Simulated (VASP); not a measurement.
# LuAgO2 (R-3m) in VASP: notebook, part 2 of 2

VASP 6.6.1. Earlier steps stand in the parts before.

### 3 Single point, r2SCAN

File POSCAR:

```
LuAgO2
1.0
    1.6623188936      0.9597402607      6.1827061770
   -1.6623188936      0.9597402607      6.1827061770
    0.0000000000     -1.9194805214      6.1827061770
Lu Ag O
1 1 2
Direct
    0.5000000000      0.5000000000      0.5000000000
    0.0000000000      0.0000000000      0.0000000000
    0.8901918006      0.8901918006      0.8901918006
    0.1098081994      0.1098081994      0.1098081994
```

File INCAR.step1:

```
PREC     = Accurate       # precision mode
ENCUT    = 520            # plane-wave cutoff, eV
ISMEAR   = 0              # smearing method
SIGMA    = 0.01           # smearing width, eV
LREAL    = F              # projectors in reciprocal space
LASPH    = T              # aspherical terms in the spheres
NELM     = 60             # most SCF steps
NBANDS   = 32             # bands
GGA      = PE             # functional
ALGO     = Normal         # electronic algorithm
EDIFF    = 1E-4           # SCF threshold, eV
LWAVE    = T              # write WAVECAR
LCHARG   = F              # write CHGCAR
```

File INCAR.step2:

```
PREC     = Accurate       # precision mode
ENCUT    = 520            # plane-wave cutoff, eV
EDIFF    = 1E-7           # SCF threshold, eV
ISMEAR   = 0              # smearing method
SIGMA    = 0.01           # smearing width, eV
LREAL    = F              # projectors in reciprocal space
LASPH    = T              # aspherical terms in the spheres
NELM     = 60             # most SCF steps
ALGO     = Normal         # electronic algorithm
ISIF     = 2              # what is computed and relaxed
LWAVE    = F              # write WAVECAR
LCHARG   = T              # write CHGCAR
METAGGA  = R2SCAN         # meta-GGA
LMIXTAU  = T            
LELF     = T              # ELF
LVHAR    = T            
NBANDS   = 32             # bands
ISTART   = 1
```

File KPOINTS:

```
Automatic mesh
0
Gamma
  8 8 8
```

Potentials or basis: VASP PAW PBE potentials, release 64 (Lu, Ag, O).

Command:

```
$ cat potpaw_PBE.64/Lu/POTCAR potpaw_PBE.64/Ag/POTCAR potpaw_PBE.64/O/POTCAR > POTCAR
$ cp INCAR.step1 INCAR
$ mpirun -np 1 vasp_std > vasp.out
$ cp INCAR.step2 INCAR
$ mpirun -np 1 vasp_std > vasp.out
```

OUTCAR:

```text
PREC = Accurate
   ENCUT = 520
   EDIFF = 1E-7
   ISMEAR = 0
   LREAL = F
   LASPH = T
   NELM = 60
   ISIF = 2
   METAGGA = R2SCAN
   ISTART = 1

 ion  position               nearest neighbor table
   1  0.500  0.500  0.500-   4 2.19   4 2.19   3 2.19   3 2.19   4 2.19   3 2.19   2 3.64   2 3.64
                             2 3.64   2 3.64   2 3.64   2 3.64
   2  0.000  0.000  0.000-   3 2.04   4 2.04   1 3.64   1 3.64   1 3.64   1 3.64   1 3.64   1 3.64

   3  0.890  0.890  0.890-   2 2.04   1 2.19   1 2.19   1 2.19
   4  0.110  0.110  0.110-   2 2.04   1 2.19   1 2.19   1 2.19

  LATTYP: Found a trigonal (rhomboedric) cell.
 ALAT       =     6.4738134931
 COS(alpha) =     0.8681323366

  Lattice vectors:

 A1 = (   1.6623188936,   0.9597402607,   6.1827061770)
 A2 = (  -1.6623188936,   0.9597402607,   6.1827061770)
 A3 = (   0.0000000000,  -1.9194805214,   6.1827061770)

Analysis of symmetry for initial positions (statically):
=====================================================================
 Subroutine PRICEL returns:
 Original cell was already a primitive cell.

 Routine SETGRP: Setting up the symmetry group for a
 trigonal (rhombohedral) supercell.

 Subroutine GETGRP returns: Found 12 space group operations
 (whereof 12 operations were pure point group operations)
 out of a pool of 12 trial point group operations.

The static configuration has the point symmetry D_3d.

Analysis of symmetry for dynamics (positions and initial velocities):
=====================================================================
 Subroutine PRICEL returns:
 Original cell was already a primitive cell.

 Routine SETGRP: Setting up the symmetry group for a
 trigonal (rhombohedral) supercell.

 Subroutine GETGRP returns: Found 12 space group operations
 (whereof 12 operations were pure point group operations)
 out of a pool of 12 trial point group operations.

The dynamic configuration has the point symmetry D_3d.

 Subroutine INISYM returns: Found 12 space group operations
 (whereof 12 operations are pure point group operations),
 and found     1 'primitive' translations

----------------------------------------------------------------------------------------

                                     Primitive cell

  volume of cell :      59.1831

  direct lattice vectors                    reciprocal lattice vectors
     1.662318894  0.959740261  6.182706177     0.300784646  0.173658096  0.053913824
    -1.662318894  0.959740261  6.182706177    -0.300784646  0.173658096  0.053913824
     0.000000000 -1.919480521  6.182706177     0.000000000 -0.347316193  0.053913824

  length of vectors
     6.473813493  6.473813493  6.473813493     0.351475800  0.351475800  0.351475800

  position of ions in fractional coordinates (direct lattice)
     0.500000000  0.500000000  0.500000000
     0.000000000  0.000000000  0.000000000
     0.890191801  0.890191801  0.890191801
     0.109808199  0.109808199  0.109808199

  ion indices of the primitive-cell ions
   primitive index   ion index
                 1           1
                 2           2
                 3           3
                 4           4

----------------------------------------------------------------------------------------

 KPOINTS: Automatic mesh

Automatic generation of k-mesh.
 Grid dimensions read from file:
 generate k-points for:    8    8    8

 Generating k-lattice:

  Cartesian coordinates                     Fractional coordinates (reciprocal lattice)
     0.037598081  0.021707262  0.006739228     0.125000000  0.000000000 -0.000000000
    -0.037598081  0.021707262  0.006739228     0.000000000  0.125000000 -0.000000000
     0.000000000 -0.043414524  0.006739228    -0.000000000 -0.000000000  0.125000000

  Length of vectors
     0.043934475  0.043934475  0.043934475

  Shift w.r.t. Gamma in fractional coordinates (k-lattice)
     0.000000000  0.000000000  0.000000000

 Subroutine IBZKPT returns following result:
 ===========================================

 Found     65 irreducible k-points:

 Following reciprocal coordinates:
            Coordinates               Weight
  0.000000  0.000000  0.000000      1.000000
  0.125000  0.000000  0.000000      6.000000
  0.250000  0.000000  0.000000      6.000000
  0.375000  0.000000 -0.000000      6.000000
  0.500000  0.000000  0.000000      3.000000
  0.125000  0.125000  0.000000      6.000000
[... 16 lines left out ...]
  0.250000  0.125000  0.125000      6.000000
  0.375000  0.125000  0.125000      6.000000
 [... further k-points ...]
   k-points           NKPTS =     65   k-points in BZ     NKDIM =     65   number of bands    NBANDS=     32
   number of dos      NEDOS =    301   number of ions     NIONS =      4
   total plane-waves  NPLWV = 110592
   dimension x,y,z NGX =    48 NGY =   48 NGZ =   48
   dimension x,y,z NGXF=    96 NGYF=   96 NGZF=   96
   ions per type =               1   1   2
   NGX,Y,Z   is equivalent  to a cutoff of  12.33, 12.33, 12.33 a.u.
   NGXF,Y,Z  is equivalent  to a cutoff of  24.65, 24.65, 24.65 a.u.
 SYSTEM =  unknown system
   PREC   = accura    normal or accurate (medium, high low for compatibility)
   ISTART =      1    job   : 0-new  1-cont  2-samecut
   ICHARG =      0    charge: 1-file 2-atom 10-const
   ISPIN  =      1    spin polarized calculation?
   LNONCOLLINEAR =      F non collinear calculations
   LSORBIT =      F    spin-orbit coupling
   LASPH  =      T    aspherical Exc in radial PAW
   ENCUT  =  520.0 eV  38.22 Ry    6.18 a.u.  12.04 12.04 12.04*2*pi/ulx,y,z
   NELM   =     60;   NELMIN=  2; NELMDL=  0     # of ELM steps
   EDIFF  = 0.1E-06   stopping-criterion for ELM
   LREAL  =      F    real-space projection
   EDIFFG = 0.1E-05   stopping-criterion for IOM
   NSW    =      0    number of steps for IOM
   IBRION =     -1    ionic relax: 0-MD 1-quasi-New 2-CG
   NFREE  =      0    steps in history (QN), initial steepest desc. (CG)
   ISIF   =      2    stress and relaxation
   ISYM   =      2    0-nonsym 1-usesym 2-fastsym
   POTIM  = 0.5000    time-step for ionic-motion
   TEBEG  =    0.0;   TEEND  =   0.0 temperature during run
   PSTRESS=    0.0 pullay stress
   NELECT =      48.0000    total number of electrons
   NUPDOWN=      -1.0000    fix difference up-down
   EMIN   =  10.00;   EMAX   =-10.00  energy-range for DOS
   EFERMI =   0.00;   METHOD = LEGACY
   ISMEAR =     0;   SIGMA  =   0.01  broadening in eV -4-tet -1-fermi 0-gaus
   EFERMI_NEDOS =   21; number of points for ismear=-14 and -15
   IALGO  =     38    algorithm
   IMIX   =      4    mixing-type and parameters
     AMIX     =   0.40;   BMIX     =  1.00
     AMIX_MAG =   1.60;   BMIX_MAG =  1.00
  volume/ion in A,a.u.               =      14.80        99.85
  Fermi-wavevector in a.u.,A,eV,Ry     =   1.526708  2.885060 31.712961  2.330837
  Thomas-Fermi vector in A             =   2.634704
   LORBIT       =      0    0 simple, 1 ext, 2 COOP (PROOUT), +10 PAW based schemes
   METAGGA = R2SCAN    functional components
   LHFCALC =     F    Hartree Fock is set to
   AEXX    =    0.0000 exact exchange contribution
   IVDW    =     0    specifies the selected vdW correction
   LEPSILON=     F    determine dielectric tensor
   LRPA    =     F    only Hartree local field effects (RPA)
 non-spin polarized calculation
 Gauss-broadening in eV      SIGMA  =   0.01
  energy-cutoff  :      520.00
  volume of cell :       59.18
 maximum number of plane-waves:      1613
   NGX = 23   NGY = 23   NGZ = 23

 number of electron      48.0000001 magnetization

 Free energy of the ion-electron system (eV)
  ---------------------------------------------------
  ext. energy  EPLUGINS =         0.00000000
  ---------------------------------------------------
  free energy    TOTEN  =       -81.20045136 eV

  energy without entropy =      -81.20045136  energy(sigma->0) =      -81.20045136

 E-fermi :   2.8013     XC(G=0): -11.8472

 val. band max:        2.6975830635   @ k =   0.5000   0.0000   0.0000
 cond. band min:       5.2556445903   @ k =   0.0000   0.0000   0.0000
 fundamental gap:      2.5580615269
 Fermi energy:         2.8012849519

 k-point     1 :       0.0000    0.0000    0.0000
  band No.  band energies     occupation
      1     -52.5190      2.00000
      2     -23.0536      2.00000
      3     -22.3890      2.00000
      4     -22.3890      2.00000
      5     -16.2872      2.00000
      6     -14.7852      2.00000
[... 24 lines left out ...]
     31      13.9659      0.00000
     32      13.9659      0.00000
[... 774 lines left out ...]
      2     -23.0056      2.00000
      3     -22.8617      2.00000
      4     -22.4756      2.00000
      5     -15.5479      2.00000
      6     -15.1968      2.00000
[... 24 lines left out ...]
     31      14.1009      0.00000
     32      14.2867      0.00000

 [... further k-points ...]
[... 5 lines left out ...]
  --------------------------------------------------------------------------------------
  -------------------------------------------------------------------------------------
  Total        3.0808598      3.0808598      2.7785837      0.0000000      0.0000000      0.0000000
  in kB       83.4035622     83.4035622     75.2204885      0.0000000      0.0000000      0.0000000
  external PRESSURE =      80.6758710 kB  Pullay stress =       0.0000000 kB

 VOLUME and BASIS-vectors are now :
 -----------------------------------------------------------------------------
  energy-cutoff  :      520.00
  volume of cell :       59.18
      direct lattice vectors                 reciprocal lattice vectors
     1.662318894  0.959740261  6.182706177     0.300784646  0.173658096  0.053913824
    -1.662318894  0.959740261  6.182706177    -0.300784646  0.173658096  0.053913824
     0.000000000 -1.919480521  6.182706177     0.000000000 -0.347316193  0.053913824

 POSITION                                       TOTAL-FORCE (eV/Angst)
 -----------------------------------------------------------------------------------
      0.00000      0.00000      9.27406         0.000000      0.000000      0.000000
      0.00000      0.00000      0.00000        -0.000000      0.000000      0.000000
      0.00000      0.00000     16.51138        -0.000000     -0.000000      0.150399
      0.00000      0.00000      2.03674        -0.000000      0.000000     -0.150399
 -----------------------------------------------------------------------------------
    total drift:                               -0.000000      0.000000      0.000000

  FREE ENERGIE OF THE ION-ELECTRON SYSTEM (eV)
  ---------------------------------------------------
  free  energy   TOTEN  =       -81.2004513589 eV

  energy  without entropy=      -81.2004513589  energy(sigma->0) =      -81.20045136
```

Run time: 50 min. Hardware: 1 thread of Intel Xeon 8259CL, shared host; peak memory 0.47 GiB.

What came out:

- Free energy: -81.2005 eV
- Pressure: 8.1 GPa
- Largest force: 0.150 eV/Å
- Band gap on the k mesh: 2.56 eV (least direct gap 3.36 eV)

Forces on the atoms (eV/Å):
```
Lu   0.000  0.000  0.000
Ag   0.000  0.000  0.000
O    0.000  0.000  0.150
O    0.000  0.000 -0.150
```

Caveat: the cell stands under pressure; the PAW data sets were made with another functional, which shifts forces and pressure a little; spin-orbit coupling is left out, which moves the levels of the heavy elements.
